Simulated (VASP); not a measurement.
# SnBr3: convergence with the smearing and plane-wave cutoff

Aim: find what the smearing and plane-wave cutoff change for SnBr3, and what they cost. The series runs use r2SCAN, on a cell relaxed with PBE. The smearing tried: ISMEAR = 0, SIGMA = 0.01; ISMEAR = 0, SIGMA = 0.05; ISMEAR = 0, SIGMA = 0.1; ISMEAR = 0, SIGMA = 0.2; ISMEAR = 0, SIGMA = 0.5; ISMEAR = 2, SIGMA = 0.01; ISMEAR = 2, SIGMA = 0.05; ISMEAR = 2, SIGMA = 0.1; ISMEAR = 2, SIGMA = 0.2; ISMEAR = 2, SIGMA = 0.5; ISMEAR = -5. The plane-wave cutoff tried: ENCUT = 140; ENCUT = 180; ENCUT = 220; ENCUT = 240; ENCUT = 280; ENCUT = 310; ENCUT = 390; ENCUT = 480. The cell is invented: it takes the structure of a Materials Project entry for BaBr3 (space group 194 there), with some of its atoms replaced by other elements, volume scaled by an estimate. It may not be a known or stable phase.

Program: VASP 6.6.1. Level of theory: PBE; plane waves and PAW (Sn_d, Br), in the first sound run; inputs show where later runs differ. Results are calculated unless marked as measured.

## 1. The starting structure

Before any relaxation, the start is as follows. Symmetry: P6_3/mmc, No. 194, hexagonal system. The conventional cell has a = 6.769 Å, b = 6.769 Å, c = 6.117 Å, α = 90.00°, β = 90.00°, γ = 120.00°. Nearest to Sn lie 6 Br at 3.38 Å. Nearest to Br lie 2 Br at 3.28 Å and 2 Sn at 3.38 Å. It derives from BaBr3. it takes the structure of a Materials Project entry for BaBr3 (space group 194 there), with some of its atoms replaced by other elements, volume scaled by an estimate. Farther neighbours and most contacts between anions are not listed.

Structure file:

```
Sn Br
1.0
     6.76889    0.00000    0.00000
    -3.38445    5.86203    0.00000
     0.00000    0.00000    6.11744
Sn Br
2 6
Direct
  0.66667 0.33333 0.25000
  0.33333 0.66667 0.75000
  0.34368 0.17184 0.75000
  0.82816 0.17184 0.75000
  0.82816 0.65632 0.75000
  0.65632 0.82816 0.25000
  0.17184 0.82816 0.25000
  0.17184 0.34368 0.25000
```

## 2. Rough relaxation of the start cell

The start is only an estimate, so a cheap relaxation brings it near a minimum before any careful run. PBE, the usual starting point, adds the gradient of the density.

Contents of INCAR:

```
SYSTEM = SnBr3
PREC = Normal
ENCUT = 400
EDIFF = 1E-05
NELM = 60
ISMEAR = -1
SIGMA = 0.05
LREAL = .FALSE.
ALGO = Fast
GGA = PE
NBANDS = 43
LORBIT = 11
LWAVE = .FALSE.
LCHARG = .FALSE.
KPAR = 2
NCORE = 2
IBRION = 2
NSW = 40
ISIF = 3
EDIFFG = -0.04
```

Contents of POSCAR:

```
SnBr3
1.0
    6.7688930000      0.0000000000      0.0000000000
   -3.3844460000      5.8620330000      0.0000000000
    0.0000000000      0.0000000000      6.1174430000
Sn Br
2 6
Direct
    0.6666666700      0.3333333300      0.2500000000
    0.3333333300      0.6666666700      0.7500000000
    0.3436800100      0.1718400000      0.7500000000
    0.8281600000      0.1718400000      0.7500000000
    0.8281600000      0.6563199900      0.7500000000
    0.6563199900      0.8281600000      0.2500000000
    0.1718400000      0.8281600000      0.2500000000
    0.1718400000      0.3436800100      0.2500000000
```

Contents of KPOINTS:

```
Automatic mesh
0
Gamma
3 3 3
0 0 0
```

The projector-augmented-wave data sets are Sn_d and Br (PBE family, release 64).

Launch:

```console
> mpirun -np 4 vasp_std
```

The program printed:

```text
[banner, memory and clock lines left out]
running    4 mpi-ranks, on    1 nodes
 distrk:  each k-point on    2 cores,    2 groups
 distr:  one band on    2 cores,    1 groups

 POSCAR found type information on POSCAR SnBr
 POSCAR found :  2 types and       8 ions
 LDA part: xc-table for (Slater+PW92), standard interpolation
 POSCAR, INCAR and KPOINTS ok, starting setup
 FFT: planning ... GRIDC
 FFT: planning ... GRID_SOFT
 FFT: planning ... GRID
 WAVECAR not read
 entering main loop
       N       E                     dE             d eps       ncg     rms          rms(c)
DAV:   1     0.645320935985E+03    0.64532E+03   -0.26547E+04   540   0.145E+03
DAV:   2     0.781365230670E+02   -0.56718E+03   -0.55303E+03   580   0.362E+02
DAV:   3    -0.148595529292E+02   -0.92996E+02   -0.90642E+02   629   0.155E+02
DAV:   4    -0.204085208674E+02   -0.55490E+01   -0.53683E+01   537   0.416E+01
DAV:   5    -0.205751195957E+02   -0.16660E+00   -0.16624E+00   578   0.759E+00    0.707E+00
RMM:   6    -0.191607774772E+02    0.14143E+01   -0.12806E+00   599   0.442E+00    0.398E+00
RMM:   7    -0.189479784172E+02    0.21280E+00   -0.12488E+00   587   0.328E+00    0.140E+00
RMM:   8    -0.189772923041E+02   -0.29314E-01   -0.38397E-01   595   0.364E+00    0.828E-01
RMM:   9    -0.189225881087E+02    0.54704E-01   -0.99045E-02   620   0.158E+00    0.219E-01
RMM:  10    -0.189246374946E+02   -0.20494E-02   -0.21493E-02   621   0.642E-01    0.151E-01
RMM:  11    -0.189245219922E+02    0.11550E-03   -0.22299E-03   653   0.299E-01    0.367E-02
RMM:  12    -0.189246299574E+02   -0.10797E-03   -0.81860E-04   707   0.140E-01    0.109E-02
RMM:  13    -0.189246402110E+02   -0.10254E-04   -0.14760E-04   660   0.685E-02    0.746E-03
RMM:  14    -0.189246392657E+02    0.94531E-06   -0.25577E-05   340   0.321E-02
   1 F= -.18924639E+02 E0= -.18885364E+02  d E =-.189246E+02
 curvature:   0.00 expect dE= 0.000E+00 dE for cont linesearch  0.000E+00
 trial: gam= 0.00000 g(F)=  0.946E-04 g(S)=  0.213E+00 ort = 0.000E+00 (trialstep = 0.100E+01)
 search vector abs. value=  0.214E+00
 bond charge predicted
       N       E                     dE             d eps       ncg     rms          rms(c)
DAV:   1    -0.210579337283E+02   -0.21333E+01   -0.43514E+01   607   0.448E+01    0.785E+00
RMM:   2    -0.193849650164E+02    0.16730E+01   -0.27512E+00   528   0.103E+01    0.322E+00
RMM:   3    -0.190627723096E+02    0.32219E+00   -0.14008E+00   541   0.724E+00    0.977E-01
RMM:   4    -0.190619667584E+02    0.80555E-03   -0.12896E-01   636   0.195E+00    0.627E-01
RMM:   5    -0.190596778681E+02    0.22889E-02   -0.25745E-02   637   0.100E+00    0.156E-01
RMM:   6    -0.190598707645E+02   -0.19290E-03   -0.85842E-03   647   0.578E-01    0.126E-01
RMM:   7    -0.190599049321E+02   -0.34168E-04   -0.18183E-03   636   0.315E-01    0.645E-02
RMM:   8    -0.190599447006E+02   -0.39769E-04   -0.55335E-04   645   0.145E-01    0.305E-02
RMM:   9    -0.190599496638E+02   -0.49632E-05   -0.11251E-04   545   0.773E-02    0.148E-02
RMM:  10    -0.190599514562E+02   -0.17923E-05   -0.42086E-05   371   0.419E-02
   2 F= -.19059951E+02 E0= -.19024326E+02  d E =-.135312E+00
[...]
3 F= -.19066944E+02 E0= -.19032270E+02  d E =-.142305E+00
[...]
4 F= -.19072390E+02 E0= -.19038397E+02  d E =-.544556E-02
 trial-energy change:   -0.005446  1 .order   -0.005359   -0.006952   -0.003766
 step:   2.0008(harm=  2.2945)  dis= 0.01213  next Energy=   -19.074153 (dE=-0.721E-02)
 bond charge predicted
       N       E                     dE             d eps       ncg     rms          rms(c)
DAV:   1    -0.190795677379E+02   -0.71824E-02   -0.51104E-01   534   0.333E+00    0.428E-01
RMM:   2    -0.190763447214E+02    0.32230E-02   -0.20418E-02   577   0.779E-01    0.217E-01
RMM:   3    -0.190747076917E+02    0.16370E-02   -0.43130E-03   605   0.403E-01    0.805E-02
RMM:   4    -0.190745833843E+02    0.12431E-03   -0.10442E-03   615   0.177E-01    0.392E-02
RMM:   5    -0.190745862197E+02   -0.28354E-05   -0.19902E-04   654   0.100E-01    0.878E-03
RMM:   6    -0.190745892848E+02   -0.30650E-05   -0.61621E-05   531   0.438E-02
   5 F= -.19074589E+02 E0= -.19041157E+02  d E =-.764498E-02
 curvature:  -1.12 expect dE=-0.138E-03 dE for cont linesearch -0.126E-03
 trial: gam=-0.11663 g(F)=  0.737E-04 g(S)=  0.503E-04 ort = 0.875E-03 (trialstep = 0.124E+01)
 search vector abs. value=  0.124E-04
 reached required accuracy - stopping structural energy minimisation
```

Wall time 30 s (4 MPI ranks of AMD EPYC 7R43, shared host); peak memory 0.6 GiB.

The logs omit lines about the potential files and the build; timing stands in the text.

From OUTCAR (step 2):

```text
ion  position               nearest neighbor table
   1  0.667  0.333  0.250-
   2  0.333  0.667  0.750-
   3  0.344  0.172  0.750-
   4  0.828  0.172  0.750-
   5  0.828  0.656  0.750-
   6  0.656  0.828  0.250-
   7  0.172  0.828  0.250-
   8  0.172  0.344  0.250-

  LATTYP: Found a hexagonal cell.
 ALAT       =     6.7688930000
 C/A-ratio  =     0.9037582659

 Subroutine GETGRP returns: Found 24 space group operations
 (whereof 12 operations were pure point group operations)

The static configuration has the point symmetry D_3d.
 The point group associated with its full space group is D_6h.

 Found      6 irreducible k-points:

   k-points           NKPTS =      6   k-points in BZ     NKDIM =      6   number of bands    NBANDS=     43

   dimension x,y,z NGX =    36 NGY =   36 NGZ =   30
   dimension x,y,z NGXF=    72 NGYF=   72 NGZF=   60

   ENCUT  =  400.0 eV  29.40 Ry    5.42 a.u.  11.04 11.04  9.98*2*pi/ulx,y,z

   NELECT =      70.0000    total number of electrons

 k-points in reciprocal lattice and weights: Automatic mesh
   0.00000000  0.00000000  0.00000000       0.037
   0.33333333  0.00000000  0.00000000       0.222
   0.33333333  0.33333333  0.00000000       0.074
   0.00000000  0.00000000  0.33333333       0.074
   0.33333333  0.00000000  0.33333333       0.444
   0.33333333  0.33333333  0.33333333       0.148

 average (electrostatic) potential at core
       1-104.4882       2-104.4882       3 -62.0150       4 -62.0149       5 -62.0150
       6 -62.0150       7 -62.0149       8 -62.0149

 E-fermi :   2.9783

 k-point     1 :       0.0000    0.0000    0.0000
  band No.  band energies     occupation
    ...
     30       1.9522      2.00000
     31       1.9522      2.00000
     32       2.7607      1.97455
     33       2.8725      1.78478
     34       2.8725      1.78478
     35       3.2211      0.01545
     36       3.2211      0.01545
     37       5.3111      0.00000
     38       5.7353      0.00000
     39       6.9631      0.00000
    ...

 k-point     2 :       0.3333    0.0000    0.0000
  band No.  band energies     occupation
    ...
     31       1.9963      2.00000
     32       2.1495      2.00000
     33       2.1565      2.00000
     34       2.5710      1.99942
     35       2.8097      1.93357
     36       3.1083      0.13813
     37       4.9959      0.00000
     38       5.2926      0.00000
     39       5.6751      0.00000
     40       5.8436      0.00000
    ...

 k-point     3 :       0.3333    0.3333    0.0000
  band No.  band energies     occupation
    ...
     32       1.7987      2.00000
     33       1.7987      2.00000
     34       2.5273      1.99976
     35       2.5273      1.99976
     36       2.7768      1.96504
     37       5.2290      0.00000
     38       5.2739      0.00000
     39       5.2739      0.00000
     40       5.3312      0.00000
     41       5.8804      0.00000
    ...

  Total        0.0448548      0.0448548     -0.0657320      0.0000000      0.0000000     -0.0000000
  in kB        0.3217908      0.3217907     -0.4715645      0.0000000      0.0000000     -0.0000000
  external PRESSURE =       0.0573390 kB  Pullay stress =       0.0000000 kB

  energy-cutoff  :      400.00
  volume of cell :      223.33
      direct lattice vectors                 reciprocal lattice vectors
     6.593522195 -0.000000015  0.000000000     0.151664008  0.087563247  0.000000000
    -3.296760624  5.710157458 -0.000000000     0.000000000  0.175126519  0.000000000
    -0.000000000 -0.000000000  5.931718901    -0.000000000  0.000000000  0.168585197

 POSITION                                       TOTAL-FORCE (eV/Angst)
 -----------------------------------------------------------------------------------
      3.29676      1.90339      1.48293         0.000000     -0.000000      0.000000
      0.00000      3.80677      4.44879         0.000000     -0.000000      0.000000
      1.68811      0.97463      4.44879        -0.013818     -0.007978      0.000000
      4.90542      0.97463      4.44879         0.013818     -0.007978      0.000000
      3.29676      3.76090      4.44879         0.000000      0.015955     -0.000000
      1.60866      4.73553      1.48293         0.013818      0.007978     -0.000000
     -1.60866      4.73553      1.48293        -0.013818      0.007978     -0.000000
      0.00000      1.94926      1.48293        -0.000000     -0.015955      0.000000
 -----------------------------------------------------------------------------------
    total drift:                               -0.000031      0.000018     -0.000000

  FREE ENERGIE OF THE ION-ELECTRON SYSTEM (eV)
  ---------------------------------------------------
  free  energy   TOTEN  =       -19.0745892848 eV

  energy  without entropy=      -19.0077239343  energy(sigma->0) =      -19.04115661

 reached required accuracy - stopping structural energy minimisation

 total charge
# of ion       s       p       d       tot
------------------------------------------
    1        1.447   0.389   9.963  11.799
    2        1.447   0.389   9.963  11.799
    3        1.631   3.141   0.015   4.787
    4        1.631   3.141   0.015   4.787
    5        1.631   3.141   0.015   4.787
    6        1.631   3.141   0.015   4.787
    7        1.631   3.141   0.015   4.787
    8        1.631   3.141   0.015   4.787
--------------------------------------------------
tot         12.681  19.622  20.018  52.320

[... 3 further parts left out ...]
```

CONTCAR:

```
SnBr3
   1.00000000000000
     6.5935221950546739   -0.0000000150645187    0.0000000000000000
    -3.2967606235277640    5.7101574582877790   -0.0000000000000000
    -0.0000000000000000   -0.0000000000000000    5.9317189008651310
  Sn              Br
     2     6
Direct
     0.6666666699999979    0.3333333300000021    0.2500000000000000
     0.3333333300000021    0.6666666699999979    0.7500000000000000
     0.3413663703630349    0.1706831801815208    0.7500000000000000
     0.8293168198184797    0.1706831801815897    0.7500000000000000
     0.8293168198184790    0.6586336296368956    0.7500000000000000
     0.6586336296369650    0.8293168198184790    0.2500000000000000
     0.1706831801815203    0.8293168198184103    0.2500000000000000
     0.1706831801815208    0.3413663703631043    0.2500000000000000
```

The k-mesh is coarse for a metal. This relaxation is a rough one on cheap settings, only to bring the start near its minimum. The run keeps the 24 symmetry operations of its start, so it cannot find a distortion of lower symmetry.

The steps of the relaxation:

```tsv
step	energy less that of the first step (eV)	largest force (eV/Å)	pressure (GPa)	volume (Å³)
1	0.0000	0.0181	-2.26	242.74
2	-0.1353	0.1020	-0.57	228.00
3	-0.1423	0.1251	-0.01	224.30
4	-0.1478	0.0674	0.00	223.79
5	-0.1500	0.0160	0.01	223.33
```

```tsv
conventional cell, symmetrised	before	after	change
a (Å)	6.769	6.594	-2.6 %
b (Å)	6.769	6.594	-2.6 %
c (Å)	6.117	5.932	-3.0 %
volume (Å³/atom)	30.34	27.92	-8.0 %
```

The atoms that moved most (Å, as changes of fractional coordinates times the final cell):

```tsv
atom	dx	dy	dz	length
Br3	-0.011	-0.007	0.000	0.013
Br6	0.011	0.007	0.000	0.013
Br4	0.011	-0.007	0.000	0.013
Br7	-0.011	0.007	0.000	0.013
Br5	0.000	0.013	0.000	0.013
Br8	0.000	-0.013	0.000	0.013
```

The relaxed structure:

```cif
data_structure
_symmetry_space_group_name_H-M 'P 1'
_symmetry_Int_Tables_number 1
_cell_length_a 6.5935
_cell_length_b 6.5935
_cell_length_c 5.9317
_cell_angle_alpha 90.000
_cell_angle_beta 90.000
_cell_angle_gamma 120.000
_cell_volume 223.33
loop_
_atom_site_label
_atom_site_type_symbol
_atom_site_fract_x
_atom_site_fract_y
_atom_site_fract_z
_atom_site_occupancy
Sn1 Sn 0.66667 0.33333 0.25000 1
Sn2 Sn 0.33333 0.66667 0.75000 1
Br3 Br 0.34137 0.17068 0.75000 1
Br4 Br 0.82932 0.17068 0.75000 1
Br5 Br 0.82932 0.65863 0.75000 1
Br6 Br 0.65863 0.82932 0.25000 1
Br7 Br 0.17068 0.82932 0.25000 1
Br8 Br 0.17068 0.34137 0.25000 1
```

Numbers from this step:

| Quantity | Value |
| --- | --- |
| electrons | 70 |
| bands | 43 |
| irreducible k-points | 6 |
| symmetry operations | 24 |
| free energy (TOTEN) | -19.07 eV |
| energy at zero smearing | -19.04 eV |
| Fermi energy | 2.978 eV |
| pressure | 0.005734 GPa |
| metallic | yes |
| SCF cycles over all ionic steps | 44 |

It ends with a largest force of 0.016 eV/Å and a pressure of 0.01 GPa.

(Continued in part 2 of 5.)

[Lines on the potential files, build, host, timing and source positions are cut from VASP's logs without a mark.]

[Logs are printed without paths, hosts, clocks, repeated set-up lines and the standing remarks that a program may print on its own settings, such as how far it seeks lower states.]

[Hosts, paths, dates, database ids (printed as entryN), source tags and the programs' standing remarks are cut or masked in the printed files.]

[A measured line is paired with the nearest computed mode of its activity, which favours agreement.]

[In band tables of VASP the shares of atoms and orbitals are scaled to a sum of 1 inside the atoms' spheres.]
